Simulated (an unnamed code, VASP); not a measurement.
# BN in two plane-wave programs

Aim: how closely do two programs agree when they are given the same cell, functional and k mesh? The cell is taken from a series of runs on this material, whose earlier steps may have relaxed, scaled, displaced or heated it; both programs get it as it stands.

Method: plane waves, with VASP 6.6.1 beside it; LDA and PBE, in the unnamed code.

**1. The starting structure**

It takes space group F-43m (No. 216, cubic). Conventional cell: a = 3.580 Å, b = 3.580 Å, c = 3.580 Å, α = 90.00°, β = 90.00°, γ = 90.00°. Nearest to B lie 4 N at 1.55 Å. Nearest to N lie 4 B at 1.55 Å. Farther neighbours and most contacts between anions are not listed.

**2. VASP: zone-centre phonons, LDA**

Second derivatives magnify differences that forces hide, and they need a tight electronic threshold.

Lines of VASP's logs that name or quote its potential files are left out.

Contents of INCAR:

```
SYSTEM = BN
PREC = Accurate
ENCUT = 600
EDIFF = 1E-08
NELM = 120
ISMEAR = 0
SIGMA = 0.01
LREAL = .FALSE.
ALGO = Normal
GGA = PW92
NBANDS = 10
LORBIT = 11
LWAVE = .FALSE.
LCHARG = .FALSE.
ISIF = 2
IBRION = 8
LEPSILON = .TRUE.
LASPH = .TRUE.
GGA_COMPAT = .FALSE.
EFERMI = MIDGAP
KPAR = 2
```

Contents of POSCAR:

```
BN
1.0
    0.0000000000      1.7899253094      1.7899253094
    1.7899253094      0.0000000000      1.7899253094
    1.7899253094      1.7899253094      0.0000000000
B N
1 1
Direct
    0.0000000000      0.0000000000      0.0000000000
    0.7500000000      0.7500000000      0.7500000000
```

Contents of KPOINTS:

```
Automatic mesh
0
Gamma
12 12 12
0 0 0
```

Potentials, in the order of the species: B and N (LDA family, release 64).

Command:

```
$ mpirun -np 2 vasp_std
```

Numbers of over 12 decimals in the logs are rounded to 6 here.

The log of the run:

```text
[banner, memory and clock lines left out]
running    2 mpi-ranks, on    1 nodes
 distrk:  each k-point on    1 cores,    2 groups
 distr:  one band on    1 cores,    1 groups

 POSCAR found type information on POSCAR B N
 POSCAR found :  2 types and       2 ions
|                                                                             |
|               ----> ADVICE to this user running VASP <----                  |
|                                                                             |
|     You enforced a specific xc type in the INCAR file but a different       |
|     [... a line on the potential file left out ...]
|     I HOPE YOU KNOW WHAT YOU ARE DOING!                                     |
|                                                                             |

 LDA part: xc-table for (Slater(with rela. corr.)+PW92), standard interpolation
 POSCAR, INCAR and KPOINTS ok, starting setup
 FFT: planning ... GRIDC
 FFT: planning ... GRID_SOFT
 FFT: planning ... GRID
 WAVECAR not read
 entering main loop
       N       E                     dE             d eps       ncg     rms          rms(c)
DAV:   1     0.101956022421E+02    0.10196E+02   -0.53089E+03  1488   0.874E+02
DAV:   2    -0.201109050091E+02   -0.30307E+02   -0.29345E+02  1712   0.169E+02
DAV:   3    -0.206272722604E+02   -0.51637E+00   -0.51546E+00  1682   0.191E+01
DAV:   4    -0.206278928627E+02   -0.62060E-03   -0.62059E-03  1580   0.813E-01
DAV:   5    -0.206278934734E+02   -0.61079E-06   -0.61080E-06  1652   0.250E-02    0.666E+00
DAV:   6    -0.195899338289E+02    0.10380E+01   -0.33486E+00  1466   0.114E+01    0.316E+00
DAV:   7    -0.194706276580E+02    0.11931E+00   -0.10026E-01  1586   0.274E+00    0.179E+00
DAV:   8    -0.194381094466E+02    0.32518E-01   -0.50351E-02  1618   0.161E+00    0.188E-01
DAV:   9    -0.194379591753E+02    0.15027E-03   -0.86565E-04  1556   0.281E-01    0.818E-02
DAV:  10    -0.194379435614E+02    0.15614E-04   -0.44143E-05  1624   0.673E-02    0.138E-02
DAV:  11    -0.194379440398E+02   -0.47841E-06   -0.17618E-06  1618   0.967E-03    0.614E-03
DAV:  12    -0.194379439705E+02    0.69291E-07   -0.49791E-07  1602   0.445E-03    0.216E-04
DAV:  13    -0.194379439711E+02   -0.56650E-09   -0.76928E-09   904   0.904E-04
   1 F= -.19437944E+02 E0= -.19437944E+02  d E =0.000000E+00
 Linear response reoptimize wavefunctions to high precision
DAV:   1    -0.194379439711E+02    0.21032E-10   -0.19879E-10   992   0.173E-04
 Linear response G [H, r] |phi>, progress :
  Direction:   1
       N       E                     dE             d eps       ncg     rms
RMM:   1    -0.377585893321E+02   -0.37759E+02   -0.33526E+01  3308   0.505E+01
RMM:   2    -0.321559391022E+02    0.56027E+01   -0.18264E+00  2305   0.881E+00
RMM:   3    -0.320764725027E+02    0.79467E-01   -0.64708E-02  2435   0.352E-01
RMM:   4    -0.320706851285E+02    0.57874E-02   -0.51286E-03  2535   0.202E-02
RMM:   5    -0.320696806913E+02    0.10044E-02    0.49226E-03  2475   0.170E-03
RMM:   6    -0.320698838910E+02   -0.20320E-03    0.28920E-03  2102   0.479E-04
RMM:   7    -0.320698199213E+02    0.63970E-04    0.35318E-03  1764   0.400E-04
RMM:   8    -0.320697581967E+02    0.61725E-04    0.41483E-03  1786   0.399E-04
RMM:   9    -0.320698499316E+02   -0.91735E-04    0.32311E-03  1688   0.399E-04
RMM:  10    -0.320698006389E+02    0.49293E-04    0.37254E-03  1494   0.399E-04
 Linear response G [H, r] |phi>, progress :
  Direction:   2
       N       E                     dE             d eps       ncg     rms
RMM:   1    -0.348263059647E+02   -0.34826E+02   -0.22390E+01  3320   0.480E+01
RMM:   2    -0.327148644764E+02    0.21114E+01   -0.16245E+00  2293   0.746E+00
RMM:   3    -0.326231081093E+02    0.91756E-01   -0.69522E-02  2441   0.300E-01
RMM:   4    -0.326167979977E+02    0.63101E-02   -0.52993E-03  2586   0.173E-02
RMM:   5    -0.326157683454E+02    0.10297E-02    0.50019E-03  2505   0.136E-03
RMM:   6    -0.326159580390E+02   -0.18969E-03    0.30958E-03  2128   0.303E-04
RMM:   7    -0.326159076824E+02    0.50357E-04    0.36073E-03  1815   0.234E-04
RMM:   8    -0.326158450213E+02    0.62661E-04    0.42399E-03  1858   0.234E-04
RMM:   9    -0.326158396721E+02    0.53493E-05    0.42933E-03  1774   0.234E-04
RMM:  10    -0.326158398687E+02   -0.19667E-06    0.42939E-03  1617   0.234E-04
 Linear response G [H, r] |phi>, progress :
  Direction:   3
       N       E                     dE             d eps       ncg     rms
RMM:   1    -0.254965498709E+02   -0.25497E+02    0.72381E+01  3116   0.507E+01
RMM:   2    -0.237587172405E+02    0.17378E+01   -0.93958E-01  2272   0.844E+00
RMM:   3    -0.237565626978E+02    0.21545E-02   -0.31220E-03  2458   0.375E-01
RMM:   4    -0.237565190160E+02    0.43682E-04   -0.13823E-05  2550   0.240E-02
RMM:   5    -0.237565188454E+02    0.17059E-06   -0.61404E-07  2456   0.203E-03
RMM:   6    -0.237565188538E+02   -0.83892E-08   -0.58152E-07  2090   0.403E-04
RMM:   7    -0.237565188567E+02   -0.28186E-08   -0.60315E-07  1713   0.281E-04
RMM:   8    -0.237565188541E+02    0.25990E-08   -0.59011E-07  1690   0.278E-04
RMM:   9    -0.237565188539E+02    0.11359E-09   -0.59110E-07  1569   0.278E-04
RMM:  10    -0.237565188539E+02    0.61085E-10   -0.60350E-07  1384   0.278E-04
 Linear response to external field (no local field effect), progress :
  Direction:   1
[...]
RMM:   3    -0.749842085885E-01   -0.54591E-06   -0.26326E-07  2342   0.411E-03
RMM:   4    -0.749842097990E-01   -0.12105E-08   -0.15700E-09  2155   0.201E-04
 change of polarisation eV/A/(eV/A) component  3 :     0.031    -0.040     0.150
 dielectric tensor                  component  3 :     0.493    -0.628     3.366
 Linear response to external field, progress :
  Direction:   1
       N       E                     dE             d eps       ncg     rms          rms(c)
RMM:   1    -0.117327069315E+00   -0.11733E+00   -0.35004E-01 12587   0.183E+00
RMM:   2    -0.117711599361E+00   -0.38453E-03   -0.26902E-04  9035   0.135E-01    0.574E-01
RMM:   3    -0.115453696438E+00    0.22579E-02   -0.94566E-04  8862   0.238E-01    0.336E-01
RMM:   4    -0.119156304261E+00   -0.37026E-02   -0.13916E-03  9113   0.289E-01    0.369E-02
RMM:   5    -0.119615805552E+00   -0.45950E-03   -0.14826E-05  9280   0.311E-02    0.409E-03
RMM:   6    -0.119629891810E+00   -0.14086E-04   -0.26365E-08  9406   0.169E-03    0.217E-03
RMM:   7    -0.119638658760E+00   -0.87669E-05   -0.84564E-09  9378   0.832E-04    0.961E-05
RMM:   8    -0.119638871600E+00   -0.21284E-06   -0.19558E-09  5636   0.452E-05    0.250E-05
RMM:   9    -0.119638855198E+00    0.16402E-07   -0.20524E-09  4927   0.500E-05    0.214E-06
 change of polarisation eV/A/(eV/A) component  1 :     0.226     0.041     0.026
 dielectric tensor                  component  1 :     4.561     0.643     0.408
 Linear response to external field, progress :
  Direction:   2
       N       E                     dE             d eps       ncg     rms          rms(c)
RMM:   1    -0.117327412852E+00   -0.11733E+00   -0.35005E-01 12586   0.183E+00
RMM:   2    -0.117711630137E+00   -0.38422E-03   -0.26186E-04  9033   0.135E-01    0.574E-01
RMM:   3    -0.115453726423E+00    0.22579E-02   -0.94398E-04  8866   0.238E-01    0.336E-01
RMM:   4    -0.119156393081E+00   -0.37027E-02   -0.13893E-03  9116   0.288E-01    0.369E-02
RMM:   5    -0.119615925296E+00   -0.45953E-03   -0.14785E-05  9277   0.311E-02    0.410E-03
RMM:   6    -0.119629987949E+00   -0.14063E-04   -0.24703E-08  9408   0.169E-03    0.217E-03
RMM:   7    -0.119638763489E+00   -0.87755E-05   -0.77989E-09  9373   0.830E-04    0.959E-05
RMM:   8    -0.119638967140E+00   -0.20365E-06   -0.12232E-09  5508   0.424E-05    0.259E-05
RMM:   9    -0.119638958903E+00    0.82370E-08   -0.12975E-09  5050   0.495E-05    0.232E-06
 change of polarisation eV/A/(eV/A) component  2 :     0.030     0.226     0.027
 dielectric tensor                  component  2 :     0.469     4.561     0.422
 Linear response to external field, progress :
  Direction:   3
       N       E                     dE             d eps       ncg     rms          rms(c)
RMM:   1    -0.117327216520E+00   -0.11733E+00   -0.35005E-01 12587   0.183E+00
RMM:   2    -0.117711599208E+00   -0.38438E-03   -0.26870E-04  9035   0.135E-01    0.574E-01
RMM:   3    -0.115453711886E+00    0.22579E-02   -0.94560E-04  8862   0.238E-01    0.336E-01
RMM:   4    -0.119156405108E+00   -0.37027E-02   -0.13916E-03  9113   0.289E-01    0.369E-02
RMM:   5    -0.119615891762E+00   -0.45949E-03   -0.14827E-05  9280   0.311E-02    0.409E-03
RMM:   6    -0.119629990381E+00   -0.14099E-04   -0.26477E-08  9406   0.169E-03    0.217E-03
RMM:   7    -0.119638756780E+00   -0.87664E-05   -0.84276E-09  9373   0.831E-04    0.956E-05
RMM:   8    -0.119638960646E+00   -0.20387E-06   -0.19187E-09  5533   0.439E-05    0.263E-05
RMM:   9    -0.119638953343E+00    0.73032E-08   -0.20032E-09  5079   0.514E-05    0.237E-06
 change of polarisation eV/A/(eV/A) component  3 :     0.025     0.042     0.226
 dielectric tensor                  component  3 :     0.393     0.658     4.561
 Linear response DOF=           2
 Linear response progress:
  Degree of freedom:   1/  2
       N       E                     dE             d eps       ncg     rms          rms(c)
RMM:   1    -0.419934019238E-01   -0.41993E-01   -0.25348E-02 14146   0.136E+00
RMM:   2    -0.363200403137E-01    0.56734E-02    0.68960E-04  8612   0.242E-01    0.149E-01
RMM:   3    -0.363742040920E-01   -0.54164E-04    0.28724E-04  8927   0.790E-02    0.834E-02
RMM:   4    -0.366760341869E-01   -0.30183E-03    0.14492E-04  8954   0.898E-02    0.766E-03
RMM:   5    -0.366926613217E-01   -0.16627E-04    0.34337E-05  9198   0.730E-03    0.111E-03
RMM:   6    -0.366939597072E-01   -0.12984E-05   -0.25101E-07  9197   0.525E-04    0.416E-04
RMM:   7    -0.366920074796E-01    0.19522E-05   -0.33200E-06  9309   0.392E-04    0.436E-05
RMM:   8    -0.366920523386E-01   -0.44859E-07   -0.29940E-06  9333   0.327E-05    0.103E-05
RMM:   9    -0.366920013171E-01    0.51021E-07   -0.30225E-06  9466   0.164E-05    0.850E-07
RMM:  10    -0.366919959456E-01    0.53715E-08   -0.29772E-06  6247   0.931E-06    0.338E-07
RMM:  11    -0.366919831223E-01    0.12823E-07   -0.28391E-06  5164   0.931E-06    0.102E-08
 first order change of Fermi-energy   0.97845E+00
 force on displaced ion       1 direction 1 : -25.723   0.000   0.000
 Born effective charge ion    1 direction 1 :   1.874   0.000   0.000
 Linear response progress:
  Degree of freedom:   2/  2
       N       E                     dE             d eps       ncg     rms          rms(c)
RMM:   1    -0.230092656229E+00   -0.23009E+00    0.10410E-01 11336   0.333E+00
RMM:   2    -0.224187332265E+00    0.59053E-02   -0.22466E-03  8648   0.441E-01    0.232E-01
RMM:   3    -0.225154444391E+00   -0.96711E-03   -0.45679E-04  8352   0.162E-01    0.125E-01
RMM:   4    -0.227211653538E+00   -0.20572E-02   -0.42254E-04  8088   0.157E-01    0.233E-02
RMM:   5    -0.227269242335E+00   -0.57589E-04   -0.13507E-05  9271   0.232E-02    0.875E-04
RMM:   6    -0.227276709178E+00   -0.74668E-05    0.20086E-09  9110   0.115E-03    0.403E-04
RMM:   7    -0.227274682589E+00    0.20266E-05    0.63389E-07  9381   0.381E-04    0.467E-05
RMM:   8    -0.227274475089E+00    0.20750E-06    0.74434E-07  9321   0.385E-05    0.194E-05
RMM:   9    -0.227274412486E+00    0.62603E-07    0.75926E-07  9621   0.343E-05    0.926E-07
RMM:  10    -0.227274411279E+00    0.12076E-08    0.76693E-07  7199   0.210E-05    0.451E-07
RMM:  11    -0.227274417446E+00   -0.61674E-08    0.73067E-07  6442   0.210E-05    0.182E-08
 first order change of Fermi-energy  -0.97818E+00
 force on displaced ion       2 direction 1 : -25.711  -0.000  -0.000
 Born effective charge ion    2 direction 1 :  -1.873   0.000   0.000
 Born effective charges drift removed
 Linear response finished
```

Hardware: 2 MPI ranks of Intel Xeon Platinum 8375C at 2.90GHz (Ice Lake), shared host.

OUTCAR, selected parts (step 2):

```text
ion  position               nearest neighbor table
   1  0.000  0.000  0.000-   2 1.55   2 1.55   2 1.55   2 1.55
   2  0.750  0.750  0.750-   1 1.55   1 1.55   1 1.55   1 1.55

  LATTYP: Found a face centered cubic cell.
 ALAT       =     3.5798506188

 Subroutine GETGRP returns: Found 24 space group operations
 (whereof 24 operations were pure point group operations)

The static configuration has the point symmetry T_d .

 Found     72 irreducible k-points:

   k-points           NKPTS =     72   k-points in BZ     NKDIM =     72   number of bands    NBANDS=     10

   dimension x,y,z NGX =    20 NGY =   20 NGZ =   20
   dimension x,y,z NGXF=    40 NGYF=   40 NGZF=   40

   ENCUT  =  600.0 eV  44.10 Ry    6.64 a.u.   5.06  5.06  5.06*2*pi/ulx,y,z

   NELECT =       8.0000    total number of electrons

 k-points in reciprocal lattice and weights: Automatic mesh
   0.00000000  0.00000000  0.00000000       0.001
   0.08333333  0.00000000  0.00000000       0.005
   0.16666667  0.00000000  0.00000000       0.005
   0.25000000  0.00000000  0.00000000       0.005
   0.33333333  0.00000000  0.00000000       0.005
   0.41666667  0.00000000  0.00000000       0.005
   0.50000000  0.00000000  0.00000000       0.002
   0.08333333  0.08333333  0.00000000       0.003
   0.16666667  0.08333333  0.00000000       0.014
[...]
-0.33333333  0.50000000  0.16666667       0.007
  -0.25000000  0.50000000  0.25000000       0.003

 average (electrostatic) potential at core
       1 -29.1698       2 -59.7732

  Total        0.0277974      0.0277974      0.0277974     -0.0000000     -0.0000000      0.0000000
  in kB        3.8831117      3.8831117      3.8831117     -0.0000000     -0.0000000      0.0000000
  external PRESSURE =       3.8831117 kB  Pullay stress =       0.0000000 kB

  energy-cutoff  :      600.00
  volume of cell :       11.47
      direct lattice vectors                 reciprocal lattice vectors
     0.000000000  1.789925309  1.789925309    -0.279341265  0.279341265  0.279341265
     1.789925309  0.000000000  1.789925309     0.279341265 -0.279341265  0.279341265
     1.789925309  1.789925309  0.000000000     0.279341265  0.279341265 -0.279341265

 POSITION                                       TOTAL-FORCE (eV/Angst)
 -----------------------------------------------------------------------------------
      0.00000      0.00000      0.00000         0.000000     -0.000000     -0.000000
      2.68489      2.68489      2.68489        -0.000000      0.000000      0.000000
 -----------------------------------------------------------------------------------
    total drift:                                0.000000      0.000000      0.000000

 MACROSCOPIC STATIC DIELECTRIC TENSOR (including local field effects in DFT)
 ------------------------------------------------------
           4.560767     0.000000     0.000000
           0.000000     4.560767    -0.000000
           0.000000     0.000000     4.560767
 ------------------------------------------------------

 PIEZOELECTRIC TENSOR (including local field effects)  for field in x, y, z        (C/m^2)
          XX          YY          ZZ          XY          YZ          ZX
  --------------------------------------------------------------------------------
  x    -0.00000    -0.00000    -0.00000     0.00000     1.03019     0.00000
  y     0.00000    -0.00000     0.00000     0.00000     0.00000     1.03019
  z     0.00000     0.00000     0.00000     1.03019     0.00000     0.00000

 BORN EFFECTIVE CHARGES (including local field effects) (in |e|, cummulative output)
 ---------------------------------------------------------------------------------
 ion    1
    1     1.87361    -0.00000    -0.00000
    2     0.00000     1.87361    -0.00000
    3    -0.00000    -0.00000     1.87361
 ion    2
    1    -1.87361     0.00000     0.00000
    2    -0.00000    -1.87361     0.00000
    3     0.00000     0.00000    -1.87361

 Eigenvectors and eigenvalues of the dynamical matrix
 ----------------------------------------------------

   1 f  =   32.098661 THz   201.681836 2PiTHz 1070.696088 cm-1   132.749336 meV
             X         Y         Z           dx          dy          dz
      0.000000  0.000000  0.000000    -0.751262    0.000000    0.000000
      2.684888  2.684888  2.684888     0.660004    0.000000    0.000000

   2 f  =   32.098661 THz   201.681836 2PiTHz 1070.696088 cm-1   132.749336 meV
             X         Y         Z           dx          dy          dz
      0.000000  0.000000  0.000000     0.000000    0.751262    0.000000
      2.684888  2.684888  2.684888     0.000000   -0.660004    0.000000

   3 f  =   32.098661 THz   201.681836 2PiTHz 1070.696088 cm-1   132.749336 meV
             X         Y         Z           dx          dy          dz
      0.000000  0.000000  0.000000     0.000000    0.000000    0.751262
      2.684888  2.684888  2.684888     0.000000    0.000000   -0.660004

   4 f/i=    0.003621 THz     0.022753 2PiTHz    0.120792 cm-1     0.014976 meV
             X         Y         Z           dx          dy          dz
      0.000000  0.000000  0.000000     0.000000   -0.660004    0.000000
      2.684888  2.684888  2.684888     0.000000   -0.751262    0.000000

   5 f/i=    0.003621 THz     0.022753 2PiTHz    0.120792 cm-1     0.014976 meV
             X         Y         Z           dx          dy          dz
      0.000000  0.000000  0.000000    -0.660004    0.000000    0.000000
      2.684888  2.684888  2.684888    -0.751262    0.000000    0.000000

   6 f/i=    0.003621 THz     0.022753 2PiTHz    0.120792 cm-1     0.014976 meV
             X         Y         Z           dx          dy          dz
      0.000000  0.000000  0.000000     0.000000    0.000000   -0.660004
      2.684888  2.684888  2.684888     0.000000    0.000000   -0.751262

 MACROSCOPIC STATIC DIELECTRIC TENSOR IONIC CONTRIBUTION
 ------------------------------------------------------
           2.153612    -0.000000    -0.000000
          -0.000000     2.153612    -0.000000
          -0.000000    -0.000000     2.153612
 ------------------------------------------------------

 ELASTIC MODULI CONTR FROM IONIC RELAXATION (kBar)
 Direction    XX          YY          ZZ          XY          YZ          ZX
 --------------------------------------------------------------------------------
 XX          -0.0000     -0.0000     -0.0000     -0.0000     -0.0000     -0.0000
 YY          -0.0000     -0.0000     -0.0000     -0.0000      0.0000     -0.0000
 ZZ          -0.0000     -0.0000     -0.0000     -0.0000      0.0000     -0.0000
 XY          -0.0000     -0.0000     -0.0000    -40.4825      0.0000      0.0000
 YZ          -0.0000      0.0000      0.0000      0.0000    -40.4825      0.0000
 ZX          -0.0000     -0.0000     -0.0000      0.0000      0.0000    -40.4825
 --------------------------------------------------------------------------------

 PIEZOELECTRIC TENSOR IONIC CONTR  for field in x, y, z        (C/m^2)
          XX          YY          ZZ          XY          YZ          ZX
  --------------------------------------------------------------------------------
  x    -0.00000     0.00000     0.00000     0.00000    -0.27784     0.00000
  y    -0.00000    -0.00000    -0.00000     0.00000    -0.00000    -0.27784
  z    -0.00000    -0.00000    -0.00000    -0.27784     0.00000     0.00000
```

(Continued in part 2 of 2.)

[Lines on the potential files, build, host, timing and source positions are cut from VASP's logs without a mark.]

[Logs are printed without paths, hosts, clocks, repeated set-up lines and the standing remarks that a program may print on its own settings, such as how far it seeks lower states.]

[Hosts, paths, dates, database ids (printed as entryN), source tags and the programs' standing remarks are cut or masked in the printed files.]

[VASP runs that did not converge can be left out without a line of their own.]
